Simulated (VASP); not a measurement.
# Lu3Pt4O14 (a cell with a defect) in VASP: single point with PBEsol

Aim: the single point of Lu3Pt4O14 (a cell with a defect) with PBEsol.

All numbers are computed with VASP 6.6.1; they aren't measurements. Logs are shortened: lines on timing, memory, paths and dates and some standing lists are left out, and cuts for length are marked.

## (1) The structure

The cell holds a defect, 21 atoms: a = 7.105 Å, b = 7.105 Å, c = 7.105 Å, α = 60.00°, β = 60.00°, γ = 60.00°.

The cell was built by a generator and needn't be a form met in nature.

## (2) Single point, PBEsol

File INCAR:

```
SYSTEM = Lu3Pt4O14
PREC     = Accurate       ! precision mode
ENCUT    = 520            ! plane-wave cutoff, eV
EDIFF    = 1E-7           ! SCF threshold, eV
ISMEAR   = -1             ! smearing method
SIGMA    = 0.01           ! smearing width, eV
LREAL    = Auto         
LASPH    = .True.         ! aspherical terms in the spheres
NELM     = 100            ! most SCF steps
ALGO     = Normal         ! electronic algorithm
ISIF     = 2              ! what is computed and relaxed
LWAVE    = .False.        ! write WAVECAR
LCHARG   = .False.        ! write CHGCAR
GGA      = PS             ! functional
NBANDS   = 116            ! bands
NELECT   = 200.0
```

File KPOINTS:

```
Automatic mesh
0
Gamma
  1 1 1
  0.5 0.5 0.5
```

File POSCAR:

```
Lu3Pt4O14
1.0
    0.0000000000      5.0239594219      5.0239594219
    5.0239594219      0.0000000000      5.0239594219
    5.0239594219      5.0239594219      0.0000000000
Lu Pt O
3 4 14
Direct
    0.6258916394      0.6258791142      0.6242442830
    0.6261199027      0.1265077592      0.6227772909
    0.1259583284      0.6267195476      0.6230128933
    0.1259385512      0.1263864124      0.1235481981
    0.6257580038      0.1260555234      0.1237438808
    0.1257925888      0.1261695653      0.6238629649
    0.1256445090      0.6262222476      0.1237463904
    0.0385262734      0.4635306838      0.4660720796
    0.7959365711      0.7964522298      0.2228291635
    0.7945884068      0.1877833515      0.2260225668
    0.4630705753      0.0389378507      0.4660688753
    0.7573561876      0.7580686895      0.7229320516
    0.0643296492      0.4574346373      0.0211875791
    0.0361383928      0.0366580205      0.4639024771
    0.1872572092      0.7950860751      0.2261135254
    0.2156370300      0.2159715877      0.7833087505
    0.7885330734      0.2133718566      0.7815295880
    0.4938416616      0.4944421895      0.5253294377
    0.4570211682      0.0648074581      0.0211120896
    0.4554796397      0.4557950540      0.0247874256
    0.2128107608      0.7889609024      0.7815586521
```

Potentials or basis: VASP PAW PBE potentials, release 64 (Lu, Pt, O).

The run is started by

```sh
> cat potpaw_PBE.64/Lu/POTCAR potpaw_PBE.64/Pt/POTCAR potpaw_PBE.64/O/POTCAR > POTCAR
> mpirun -np 1 vasp_std > vasp.out
```

OUTCAR:

```text
SYSTEM = Lu3Pt4O14
   PREC = Accurate
   ENCUT = 520
   EDIFF = 1E-7
   ISMEAR = -1
   LREAL = Auto
   LASPH = .True.
   NELM = 100
   ISIF = 2
   GGA = PS
   NELECT = 200.0

 ion  position               nearest neighbor table
   1  0.626  0.626  0.624-  12 2.11  18 2.11  20 2.37   9 2.37  17 2.41   8 2.41  21 2.41  11 2.41
                             5 3.55   6 3.55   3 3.55   7 3.55   2 3.55   2 3.55   7 3.55   3 3.55
   2  0.626  0.127  0.623-  18 2.14  12 2.14  10 2.34  19 2.35  11 2.38  17 2.39  14 2.40  16 2.40
                             5 3.55   4 3.55   3 3.55   6 3.55   1 3.55   1 3.55   6 3.55   3 3.55
   3  0.126  0.627  0.623-  18 2.14  12 2.14  15 2.34  13 2.35   8 2.38  21 2.38  14 2.40  16 2.40
                             4 3.55   7 3.55   6 3.55   2 3.55   1 3.55   1 3.55   2 3.55   6 3.55
   4  0.126  0.126  0.124-  13 1.96  19 1.96  15 1.96  10 1.96  16 2.00  14 2.00   2 3.55   3 3.55
                             3 3.56   2 3.56
   5  0.626  0.126  0.124-   9 1.95  20 1.95  19 1.97  10 1.97  17 2.01  11 2.01   2 3.55   1 3.55
                             1 3.55   2 3.56
   6  0.126  0.126  0.624-  21 1.98  17 1.98  11 1.98   8 1.98  16 1.99  14 1.99   3 3.55   1 3.55
                             2 3.55   2 3.55   1 3.55   3 3.55
   7  0.126  0.626  0.124-   9 1.95  20 1.95  13 1.97  15 1.97  21 2.01   8 2.01   3 3.55   1 3.55
                             1 3.55   3 3.55
   8  0.039  0.464  0.466-   6 1.98   7 2.01   3 2.38   1 2.41
   9  0.796  0.796  0.223-   5 1.95   7 1.95   1 2.37
  10  0.795  0.188  0.226-   4 1.96   5 1.97   2 2.34
  11  0.463  0.039  0.466-   6 1.98   5 2.01   2 2.38   1 2.41
  12  0.757  0.758  0.723-   1 2.11   2 2.14   3 2.14
  13  0.064  0.457  0.021-   4 1.96   7 1.97   3 2.35
  14  0.036  0.037  0.464-   6 1.99   4 2.00   3 2.40   2 2.40
  15  0.187  0.795  0.226-   4 1.96   7 1.97   3 2.34
  16  0.216  0.216  0.783-   6 1.99   4 2.00   2 2.40   3 2.40
  17  0.789  0.213  0.782-   6 1.98   5 2.01   2 2.39   1 2.41
  18  0.494  0.494  0.525-   1 2.11   3 2.14   2 2.14
  19  0.457  0.065  0.021-   4 1.96   5 1.97   2 2.35
  20  0.455  0.456  0.025-   5 1.95   7 1.95   1 2.37
  21  0.213  0.789  0.782-   6 1.98   7 2.01   3 2.38   1 2.41

  LATTYP: Found a face centered cubic cell.
 ALAT       =    10.0479188438

  Lattice vectors:

 A1 = (   0.0000000000,   5.0239594219,   5.0239594219)
 A2 = (   5.0239594219,   0.0000000000,   5.0239594219)
 A3 = (   5.0239594219,   5.0239594219,   0.0000000000)

Analysis of symmetry for initial positions (statically):
=====================================================================
 Subroutine PRICEL returns:
 Original cell was already a primitive cell.

 Routine SETGRP: Setting up the symmetry group for a
 face centered cubic supercell.

 Subroutine GETGRP returns: Found  1 space group operations
[... 146 lines left out ...]
   NUPDOWN=      -1.0000    fix difference up-down
   EMIN   =  10.00;   EMAX   =-10.00  energy-range for DOS
   EFERMI =   0.00;   METHOD = LEGACY
   ISMEAR =    -1;   SIGMA  =   0.01  broadening in eV -4-tet -1-fermi 0-gaus
   EFERMI_NEDOS =   21; number of points for ismear=-14 and -15
   IALGO  =     38    algorithm
   IMIX   =      4    mixing-type and parameters
     AMIX     =   0.40;   BMIX     =  1.00
     AMIX_MAG =   1.60;   BMIX_MAG =  1.00
  volume/ion in A,a.u.               =      12.08        81.50
  Fermi-wavevector in a.u.,A,eV,Ry     =   1.512500  2.858211 31.125452  2.287656
  Thomas-Fermi vector in A             =   2.622416
   LORBIT       =      0    0 simple, 1 ext, 2 COOP (PROOUT), +10 PAW based schemes
   GGA     = PS    functional components
   LHFCALC =     F    Hartree Fock is set to
   AEXX    =    0.0000 exact exchange contribution
   IVDW    =     0    specifies the selected vdW correction
   LEPSILON=     F    determine dielectric tensor
   LRPA    =     F    only Hartree local field effects (RPA)
 non-spin polarized calculation
  energy-cutoff  :      520.00
  volume of cell :      253.61
 maximum number of plane-waves:      6850
 NGX is ok and might be reduce to    54
   NGX = 27   NGY = 27   NGZ = 27

 number of electron     200.0000017 magnetization

 Free energy of the ion-electron system (eV)
  ---------------------------------------------------
  ext. energy  EPLUGINS =         0.00000000
  ---------------------------------------------------
  free energy    TOTEN  =      -146.22838899 eV

  energy without entropy =     -146.22837809  energy(sigma->0) =     -146.22838354

 E-fermi :   3.6481     XC(G=0): -11.6265

 val. band max:        3.5560598196   @ k =   0.0000   0.0000   0.5000
 cond. band min:       3.7473645026   @ k =   0.0000   0.5000   0.0000
 fundamental gap:      0.1913046830
 Fermi energy:         3.6480625426

 k-point     1 :       0.5000    0.5000    0.5000
  band No.  band energies     occupation
      1     -50.1422      2.00000
      2     -50.1330      2.00000
      3     -50.1214      2.00000
      4     -21.2796      2.00000
      5     -21.1356      2.00000
      6     -21.0712      2.00000
[... 449 lines left out ...]
    111       9.9864      0.00000
    112      10.0344      0.00000
 [bands above 112 left out]

------------------------ aborting loop because EDIFF is reached ----------------------------------------

  FORCE on cell =-STRESS in cart. coord.  units (eV):
  Direction    XX          YY          ZZ          XY          YZ          ZX
  --------------------------------------------------------------------------------------
  -------------------------------------------------------------------------------------
  Total       12.3463425     12.3526395     12.1485654     -0.5523672      0.5357108      0.5642412
  in kB       77.9974742     78.0372548     76.7480262     -3.4895552      3.3843296      3.5645691
  external PRESSURE =      77.5942517 kB  Pullay stress =       0.0000000 kB

 VOLUME and BASIS-vectors are now :
 -----------------------------------------------------------------------------
  energy-cutoff  :      520.00
  volume of cell :      253.61
      direct lattice vectors                 reciprocal lattice vectors
     0.000000000  5.023959422  5.023959422    -0.099523097  0.099523097  0.099523097
     5.023959422  0.000000000  5.023959422     0.099523097 -0.099523097  0.099523097
     5.023959422  5.023959422  0.000000000     0.099523097  0.099523097 -0.099523097

 POSITION                                       TOTAL-FORCE (eV/Angst)
 -----------------------------------------------------------------------------------
      6.28057      6.28063      6.28885         0.006821     -0.004488      0.004771
      3.76438      6.27441      3.78117         0.014054      0.020721     -0.024852
      6.27861      3.76280      3.78142         0.017188      0.006759     -0.029312
      1.25566      1.25341      1.26767        -0.012700     -0.010118     -0.019499
      1.25498      3.76547      3.77708         0.008596     -0.006469      0.007795
      3.76813      3.76624      1.26585         0.006186     -0.008714      0.009012
[... 13 lines left out ...]
      2.41443      2.41284      4.57821        -0.106736     -0.123175      0.138915
      7.89023      4.99567      5.03286        -0.102280      0.213711     -0.053756
 -----------------------------------------------------------------------------------
    total drift:                                0.009295     -0.002525      0.015674

  FREE ENERGIE OF THE ION-ELECTRON SYSTEM (eV)
  ---------------------------------------------------
  free  energy   TOTEN  =      -146.2283889936 eV

  energy  without entropy=     -146.2283780857  energy(sigma->0) =     -146.22838354
```

OSZICAR:

```text
N       E                     dE             d eps       ncg     rms          rms(c)
DAV:   1     0.308746916280E+04    0.30875E+04   -0.79682E+04  1632   0.506E+03
DAV:   2     0.697939140283E+03   -0.23895E+04   -0.22341E+04  1312   0.122E+03
DAV:   3    -0.555075441277E+02   -0.75345E+03   -0.70630E+03  1116   0.347E+02
[... 13 lines left out ...]
DAV:  17    -0.146228387237E+03   -0.35005E-05   -0.38375E-05  1224   0.509E-02    0.901E-03
DAV:  18    -0.146228388127E+03   -0.89044E-06   -0.69154E-06  1368   0.340E-02    0.533E-03
DAV:  19    -0.146228388799E+03   -0.67163E-06   -0.30566E-06  1240   0.134E-02    0.292E-03
DAV:  20    -0.146228388943E+03   -0.14459E-06   -0.60002E-07   936   0.119E-02    0.180E-03
DAV:  21    -0.146228388994E+03   -0.50215E-07   -0.36874E-07   912   0.108E-02
   1 F= -.14622839E+03 E0= -.14622838E+03  d E =-.109079E-04
```

stdout:

```text
POSCAR found type information on POSCAR LuPtO
 POSCAR found :  3 types and      21 ions
 scaLAPACK will be used
 -----------------------------------------------------------------------------
|                                                                             |
|                                                                             |
|     You enforced a specific xc type in the INCAR file but a different       |
|     I HOPE YOU KNOW WHAT YOU ARE DOING!                                     |
|                                                                             |
 -----------------------------------------------------------------------------

 LDA part: xc-table for (Slater+PW92), standard interpolation
 POSCAR, INCAR and KPOINTS ok, starting setup
 FFT: planning ... GRIDC
 FFT: planning ... GRID_SOFT
 FFT: planning ... GRID
 WAVECAR not read
 entering main loop
 the old and the new charge density differ
 old charge density:   199.00000 new  200.00000
    0.747E+01
```

Wall time 5.9 min (1 thread of AMD EPYC 9R14 (Zen 4), shared host); peak memory 0.4 GiB.

What came out:

```yaml
Free_energy: -146.2284 eV
Largest_force: 0.390 eV/Å
Band_gap_on_the_k_mesh: 0.19 eV, indirect (least direct gap 0.33 eV)
```

Forces in eV/Å, atoms in the order of the input:
```
Lu   0.007 -0.004  0.005
Lu   0.014  0.021 -0.025
Lu   0.017  0.007 -0.029
Pt  -0.013 -0.010 -0.019
Pt   0.009 -0.006  0.008
Pt   0.006 -0.009  0.009
Pt  -0.001  0.010  0.006
O    0.091 -0.208  0.056
O    0.112  0.128 -0.141
O   -0.113 -0.075 -0.130
O   -0.216  0.092  0.059
O    0.137  0.149  0.333
O    0.087  0.098  0.145
O    0.135  0.135 -0.076
O   -0.083 -0.112 -0.133
O   -0.131 -0.135  0.075
O    0.207 -0.099 -0.058
O   -0.159 -0.156 -0.308
O    0.102  0.085  0.140
O   -0.107 -0.123  0.139
O   -0.102  0.214 -0.054
```

Caveat: the cell carries a net charge on a neutralising background, which shifts energy and pressure; the cell is charged against a uniform background, so pressure and absolute levels hang on convention; the PAW data sets were made with another functional, which shifts forces and pressure a little; spin-orbit coupling is left out, which moves the levels of the heavy elements.
